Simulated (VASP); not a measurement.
# Zr3Cd (Pm-3m) in VASP: single point with r2SCAN

Aim: the single point of Zr3Cd with r2SCAN.

Program: VASP 6.6.1. These are calculated values, not measurements. Logs are shortened: lines on timing, memory, paths and dates and some standing lists are left out, and cuts for length are marked.

## (1) The cell of the first run

The structure is cubic, space group Pm-3m (No. 221). Conventional cell: a = 4.455 Å, b = 4.455 Å, c = 4.455 Å, α = 90.00°, β = 90.00°, γ = 90.00°. Zr (site symmetry 4/mmm) has 8 Zr at 3.15 Å and 4 Cd at 3.15 Å within 4.1 Å. Within 4.1 Å of Cd (site symmetry m-3m) lie 12 Zr at 3.15 Å.

## (2) Single point, r2SCAN

File POSCAR:

```
Zr3Cd
1.0
    4.4551730000      0.0000000000      0.0000000000
    0.0000000000      4.4551730000      0.0000000000
    0.0000000000      0.0000000000      4.4551730000
Zr Cd
3 1
Direct
    0.0000000000      0.5000000000      0.5000000000
    0.5000000000      0.0000000000      0.5000000000
    0.5000000000      0.5000000000      0.0000000000
    0.0000000000      0.0000000000      0.0000000000
```

File INCAR.step1:

```
PREC     = Accurate       # precision mode
ENCUT    = 550            # plane-wave cutoff, eV
ISMEAR   = 0              # smearing method
SIGMA    = 0.1            # smearing width, eV
LREAL    = False          # projectors in reciprocal space
LASPH    = True           # aspherical terms in the spheres
NELM     = 120            # most SCF steps
NBANDS   = 32             # bands
GGA      = PE             # functional
ALGO     = Normal         # electronic algorithm
EDIFF    = 1E-5           # SCF threshold, eV
LWAVE    = True           # write WAVECAR
LCHARG   = False          # write CHGCAR
GGA_COMPAT= False
```

File INCAR.step2:

```
PREC     = Accurate       # precision mode
ENCUT    = 550            # plane-wave cutoff, eV
EDIFF    = 1E-6           # SCF threshold, eV
ISMEAR   = 0              # smearing method
SIGMA    = 0.1            # smearing width, eV
LREAL    = False          # projectors in reciprocal space
LASPH    = True           # aspherical terms in the spheres
NELM     = 120            # most SCF steps
ALGO     = Normal         # electronic algorithm
ISIF     = 2              # what is computed and relaxed
LWAVE    = False          # write WAVECAR
LCHARG   = True           # write CHGCAR
METAGGA  = R2SCAN         # meta-GGA
LMIXTAU  = True         
LELF     = True           # ELF
LVHAR    = True         
NBANDS   = 32             # bands
ISTART   = 1            
GGA_COMPAT= False
```

File KPOINTS:

```
regular mesh
0
Gamma
  4 4 4
```

Potentials or basis: VASP PAW PBE potentials, release 64 (Zr_sv, Cd).

Started as:

```console
> cat potpaw_PBE.64/Zr_sv/POTCAR potpaw_PBE.64/Cd/POTCAR > POTCAR
> cp INCAR.step1 INCAR
> mpirun -np 1 vasp_std > vasp.out
> cp INCAR.step2 INCAR
> mpirun -np 1 vasp_std > vasp.out
```

OUTCAR:

```text
PREC = Accurate
   ENCUT = 550
   EDIFF = 1E-6
   ISMEAR = 0
   LREAL = False
   LASPH = True
   NELM = 120
   ISIF = 2
   METAGGA = R2SCAN
   ISTART = 1

 ion  position               nearest neighbor table
   1  0.000  0.500  0.500-   2 3.15   3 3.15   4 3.15   3 3.15   4 3.15   2 3.15   4 3.15   4 3.15
                             2 3.15   3 3.15   3 3.15   2 3.15
   2  0.500  0.000  0.500-   1 3.15   3 3.15   4 3.15   3 3.15   4 3.15   1 3.15   3 3.15   3 3.15
                             1 3.15   4 3.15   4 3.15   1 3.15
   3  0.500  0.500  0.000-   1 3.15   2 3.15   4 3.15   1 3.15   2 3.15   2 3.15   4 3.15   2 3.15
                             1 3.15   4 3.15   1 3.15   4 3.15
   4  0.000  0.000  0.000-   1 3.15   2 3.15   3 3.15   1 3.15   2 3.15   1 3.15   3 3.15   1 3.15
                             2 3.15   3 3.15   2 3.15   3 3.15

  LATTYP: Found a simple cubic cell.
 ALAT       =     4.4551730000

  Lattice vectors:

 A1 = (   4.4551730000,   0.0000000000,   0.0000000000)
 A2 = (   0.0000000000,   4.4551730000,   0.0000000000)
 A3 = (   0.0000000000,   0.0000000000,   4.4551730000)

Analysis of symmetry for initial positions (statically):
=====================================================================
 Subroutine PRICEL returns:
 Original cell was already a primitive cell.

 Routine SETGRP: Setting up the symmetry group for a
 simple cubic supercell.

 Subroutine GETGRP returns: Found 48 space group operations
 (whereof 48 operations were pure point group operations)
 out of a pool of 48 trial point group operations.

The static configuration has the point symmetry O_h .

Analysis of symmetry for dynamics (positions and initial velocities):
=====================================================================
 Subroutine PRICEL returns:
 Original cell was already a primitive cell.

 Routine SETGRP: Setting up the symmetry group for a
 simple cubic supercell.

 Subroutine GETGRP returns: Found 48 space group operations
 (whereof 48 operations were pure point group operations)
 out of a pool of 48 trial point group operations.

The dynamic configuration has the point symmetry O_h .

 Subroutine INISYM returns: Found 48 space group operations
 (whereof 48 operations are pure point group operations),
 and found     1 'primitive' translations

----------------------------------------------------------------------------------------

                                     Primitive cell

  volume of cell :      88.4288

  direct lattice vectors                    reciprocal lattice vectors
     4.455173000  0.000000000  0.000000000     0.224458175  0.000000000  0.000000000
     0.000000000  4.455173000  0.000000000     0.000000000  0.224458175  0.000000000
     0.000000000  0.000000000  4.455173000     0.000000000  0.000000000  0.224458175

  length of vectors
     4.455173000  4.455173000  4.455173000     0.224458175  0.224458175  0.224458175

  position of ions in fractional coordinates (direct lattice)
     0.000000000  0.500000000  0.500000000
     0.500000000  0.000000000  0.500000000
     0.500000000  0.500000000  0.000000000
     0.000000000  0.000000000  0.000000000

  ion indices of the primitive-cell ions
   primitive index   ion index
                 1           1
                 2           2
                 3           3
                 4           4

----------------------------------------------------------------------------------------

 KPOINTS: regular mesh

Automatic generation of k-mesh.
 Grid dimensions read from file:
 generate k-points for:    4    4    4

 Generating k-lattice:

  Cartesian coordinates                     Fractional coordinates (reciprocal lattice)
     0.056114544  0.000000000  0.000000000     0.250000000  0.000000000  0.000000000
     0.000000000  0.056114544  0.000000000     0.000000000  0.250000000  0.000000000
     0.000000000  0.000000000  0.056114544     0.000000000  0.000000000  0.250000000

  Length of vectors
     0.056114544  0.056114544  0.056114544

  Shift w.r.t. Gamma in fractional coordinates (k-lattice)
     0.000000000  0.000000000  0.000000000

 Subroutine IBZKPT returns following result:
 ===========================================

 Found     10 irreducible k-points:

 Following reciprocal coordinates:
            Coordinates               Weight
  0.000000  0.000000  0.000000      1.000000
  0.250000  0.000000  0.000000      6.000000
  0.500000  0.000000  0.000000      3.000000
  0.250000  0.250000  0.000000     12.000000
  0.500000  0.250000  0.000000     12.000000
  0.500000  0.500000  0.000000      3.000000
  0.250000  0.250000  0.250000      8.000000
  0.500000  0.250000  0.250000     12.000000
  0.500000  0.500000  0.250000      6.000000
  0.500000  0.500000  0.500000      1.000000
   k-points           NKPTS =     10   k-points in BZ     NKDIM =     10   number of bands    NBANDS=     32
   number of dos      NEDOS =    301   number of ions     NIONS =      4
   total plane-waves  NPLWV =  46656
   dimension x,y,z NGX =    36 NGY =   36 NGZ =   36
   dimension x,y,z NGXF=    72 NGYF=   72 NGZF=   72
   ions per type =               3   1
   NGX,Y,Z   is equivalent  to a cutoff of  13.43, 13.43, 13.43 a.u.
   NGXF,Y,Z  is equivalent  to a cutoff of  26.87, 26.87, 26.87 a.u.
 SYSTEM =  unknown system
   PREC   = accura    normal or accurate (medium, high low for compatibility)
   ISTART =      1    job   : 0-new  1-cont  2-samecut
   ICHARG =      0    charge: 1-file 2-atom 10-const
   ISPIN  =      1    spin polarized calculation?
   LNONCOLLINEAR =      F non collinear calculations
   LSORBIT =      F    spin-orbit coupling
   LASPH  =      T    aspherical Exc in radial PAW
   ENCUT  =  550.0 eV  40.42 Ry    6.36 a.u.   8.52  8.52  8.52*2*pi/ulx,y,z
   NELM   =    120;   NELMIN=  2; NELMDL=  0     # of ELM steps
   EDIFF  = 0.1E-05   stopping-criterion for ELM
   LREAL  =      F    real-space projection
   EDIFFG = 0.1E-04   stopping-criterion for IOM
   NSW    =      0    number of steps for IOM
   IBRION =     -1    ionic relax: 0-MD 1-quasi-New 2-CG
   NFREE  =      0    steps in history (QN), initial steepest desc. (CG)
   ISIF   =      2    stress and relaxation
   ISYM   =      2    0-nonsym 1-usesym 2-fastsym
   POTIM  = 0.5000    time-step for ionic-motion
   TEBEG  =    0.0;   TEEND  =   0.0 temperature during run
   PSTRESS=    0.0 pullay stress
   NELECT =      48.0000    total number of electrons
   NUPDOWN=      -1.0000    fix difference up-down
   EMIN   =  10.00;   EMAX   =-10.00  energy-range for DOS
   EFERMI =   0.00;   METHOD = LEGACY
   ISMEAR =     0;   SIGMA  =   0.10  broadening in eV -4-tet -1-fermi 0-gaus
   EFERMI_NEDOS =   21; number of points for ismear=-14 and -15
   IALGO  =     38    algorithm
   IMIX   =      4    mixing-type and parameters
     AMIX     =   0.40;   BMIX     =  1.00
     AMIX_MAG =   1.60;   BMIX_MAG =  1.00
  volume/ion in A,a.u.               =      22.11       149.19
  Fermi-wavevector in a.u.,A,eV,Ry     =   1.335439  2.523613 24.264588  1.783397
  Thomas-Fermi vector in A             =   2.464143
   LORBIT       =      0    0 simple, 1 ext, 2 COOP (PROOUT), +10 PAW based schemes
   METAGGA = R2SCAN    functional components
   LHFCALC =     F    Hartree Fock is set to
   AEXX    =    0.0000 exact exchange contribution
   IVDW    =     0    specifies the selected vdW correction
   LEPSILON=     F    determine dielectric tensor
   LRPA    =     F    only Hartree local field effects (RPA)
 non-spin polarized calculation
 Gauss-broadening in eV      SIGMA  =   0.10
  energy-cutoff  :      550.00
  volume of cell :       88.43
 maximum number of plane-waves:      2624
 NGX is ok and might be reduce to    36
   NGX = 17   NGY = 17   NGZ = 17

 number of electron      48.0000009 magnetization

 Free energy of the ion-electron system (eV)
  ---------------------------------------------------
  ext. energy  EPLUGINS =         0.00000000
  ---------------------------------------------------
  free energy    TOTEN  =       -88.64452826 eV

  energy without entropy =      -88.61855694  energy(sigma->0) =      -88.63154260

 E-fermi :   7.6184     XC(G=0): -12.1596

 val. band max:        7.5723100529   @ k =   0.2500   0.2500   0.2500
 cond. band min:       7.6605108291   @ k =   0.5000   0.2500   0.0000
 fundamental gap:      0.0882007762
 Fermi energy:         7.6183809701

 k-point     1 :       0.0000    0.0000    0.0000
  band No.  band energies     occupation
      1     -42.7618      2.00000
      2     -42.5764      2.00000
      3     -42.5764      2.00000
      4     -20.4216      2.00000
      5     -20.4216      2.00000
      6     -20.4216      2.00000
[... 24 lines left out ...]
     31      12.3400      0.00000
     32      12.3400      0.00000

 k-point     2 :       0.2500    0.0000    0.0000
  band No.  band energies     occupation
      1     -42.7382      2.00000
      2     -42.6001      2.00000
      3     -42.5761      2.00000
      4     -20.3594      2.00000
      5     -20.3594      2.00000
      6     -20.3265      2.00000
[... 24 lines left out ...]
     31      11.1688      0.00000
     32      12.0472      0.00000

 k-point     3 :       0.5000    0.0000    0.0000
  band No.  band energies     occupation
      1     -42.7000      2.00000
      2     -42.6384      2.00000
      3     -42.5758      2.00000
      4     -20.2717      2.00000
      5     -20.2717      2.00000
      6     -20.1435      2.00000
[... 24 lines left out ...]
     31      10.3408      0.00000
     32      10.6142      0.00000

 k-point     4 :       0.2500    0.2500    0.0000
  band No.  band energies     occupation
      1     -42.7173      2.00000
      2     -42.6071      2.00000
      3     -42.5896      2.00000
      4     -20.3971      2.00000
      5     -20.2940      2.00000
      6     -20.1940      2.00000
[... 164 lines left out ...]
     31      11.0517      0.00000
     32      11.1379      0.00000

 k-point     9 :       0.5000    0.5000    0.2500
  band No.  band energies     occupation
      1     -42.6373      2.00000
      2     -42.6372      2.00000
      3     -42.6372      2.00000
      4     -20.5118      2.00000
      5     -20.4010      2.00000
      6     -20.2973      2.00000
[... 24 lines left out ...]
     31      10.6363      0.00000
     32      11.1929      0.00000

 k-point    10 :       0.5000    0.5000    0.5000
  band No.  band energies     occupation
      1     -42.6369      2.00000
      2     -42.6369      2.00000
      3     -42.6369      2.00000
      4     -20.6386      2.00000
      5     -20.3976      2.00000
      6     -20.3976      2.00000
[... 24 lines left out ...]
     31      10.4390      0.00000
     32      11.3132      0.00000

------------------------ aborting loop because EDIFF is reached ----------------------------------------

  FORCE on cell =-STRESS in cart. coord.  units (eV):
  Direction    XX          YY          ZZ          XY          YZ          ZX
  --------------------------------------------------------------------------------------
  -------------------------------------------------------------------------------------
  Total        0.2520995      0.2520995      0.2520995      0.0000000      0.0000000      0.0000000
  in kB        4.5676074      4.5676074      4.5676074      0.0000000      0.0000000      0.0000000
  external PRESSURE =       4.5676074 kB  Pullay stress =       0.0000000 kB

 VOLUME and BASIS-vectors are now :
 -----------------------------------------------------------------------------
  energy-cutoff  :      550.00
  volume of cell :       88.43
      direct lattice vectors                 reciprocal lattice vectors
     4.455173000  0.000000000  0.000000000     0.224458175  0.000000000  0.000000000
     0.000000000  4.455173000  0.000000000     0.000000000  0.224458175  0.000000000
     0.000000000  0.000000000  4.455173000     0.000000000  0.000000000  0.224458175

 POSITION                                       TOTAL-FORCE (eV/Angst)
 -----------------------------------------------------------------------------------
      0.00000      2.22759      2.22759         0.000000      0.000000      0.000000
      2.22759      0.00000      2.22759         0.000000      0.000000      0.000000
      2.22759      2.22759      0.00000         0.000000      0.000000      0.000000
      0.00000      0.00000      0.00000         0.000000      0.000000      0.000000
 -----------------------------------------------------------------------------------
    total drift:                                0.000000      0.000000      0.000000

  FREE ENERGIE OF THE ION-ELECTRON SYSTEM (eV)
  ---------------------------------------------------
  free  energy   TOTEN  =       -88.6445282634 eV

  energy  without entropy=      -88.6185569354  energy(sigma->0) =      -88.63154260
```

Wall time 96 s (1 thread of Intel Xeon 8481C, shared host); peak memory 0.22 GiB.

Results:

```
Free energy            : -88.6445 eV
Pressure               : 0.5 GPa
Band gap on the k mesh : zero (bands 24 and 25 overlap by 0.61 eV)
```

Levels at points of the mesh, in eV from the Fermi level:
```tsv
k point	band 21	band 22	band 23	band 24	band 25	band 26	band 27	band 28
(0.00, 0.00, 0.00)	-1.23	-1.23	-1.15	-1.15	1.93	1.93	1.93	2.96
(0.50, 0.00, 0.00)	-1.04	-1.04	-0.97	0.38	0.88	0.88	1.43	2.05
(0.50, 0.50, 0.00)	-1.35	-1.12	-0.35	-0.23	-0.23	1.09	1.09	2.39
(0.50, 0.50, 0.50)	-1.94	-0.16	-0.16	-0.16	1.01	1.01	1.01	1.41
```

Caveat: the PAW data sets were made with another functional, which shifts forces and pressure a little.

The gap in the log of VASP goes by the Fermi energy; the results here count the filled bands.